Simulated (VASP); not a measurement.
A run of VASP 6.6.1:

File INCAR:

```
PREC = Accurate
ENCUT = 520
EDIFF = 1E-6
ISMEAR = -1
SIGMA = 0.1
LREAL = F
LASPH = T
NELM = 100
ALGO = Fast
ISIF = 2
LWAVE = F
LCHARG = F
GGA = PE
NBANDS = 20
```

Contents of KPOINTS:

```
regular mesh
0
Gamma
  7 7 7
```

The input POSCAR:

```
Ba2N
1.0
    2.0145000000      1.1631000000      7.4750000000
   -2.0145000000      1.1631000000      7.4750000000
    0.0000000000     -2.3261000000      7.4750000000
Ba N
2 1
Direct
    0.2665000000      0.2665000000      0.2665000000
    0.7335000000      0.7335000000      0.7335000000
    0.0000000000      0.0000000000      0.0000000000
```

Potentials or basis: VASP PAW PBE potentials, release 64 (Ba_sv, N).

The run is started by

```console
$ cat potpaw_PBE.64/Ba_sv/POTCAR potpaw_PBE.64/N/POTCAR > POTCAR
$ mpirun -np 1 vasp_std > vasp.out
```

Hardware: 1 thread of Intel(R) Xeon(R) Platinum 8259CL CPU @ 2.50GHz (Skylake/Cascade Lake), with other jobs on the host.

How long does it take, and how much memory?

It took 6.6 min on 1 thread of Intel(R) Xeon(R) Platinum 8259CL CPU @ 2.50GHz (Skylake/Cascade Lake), with other jobs on the host, peak memory 0.51 GiB. Counts: scf iterations 19, k points 44.
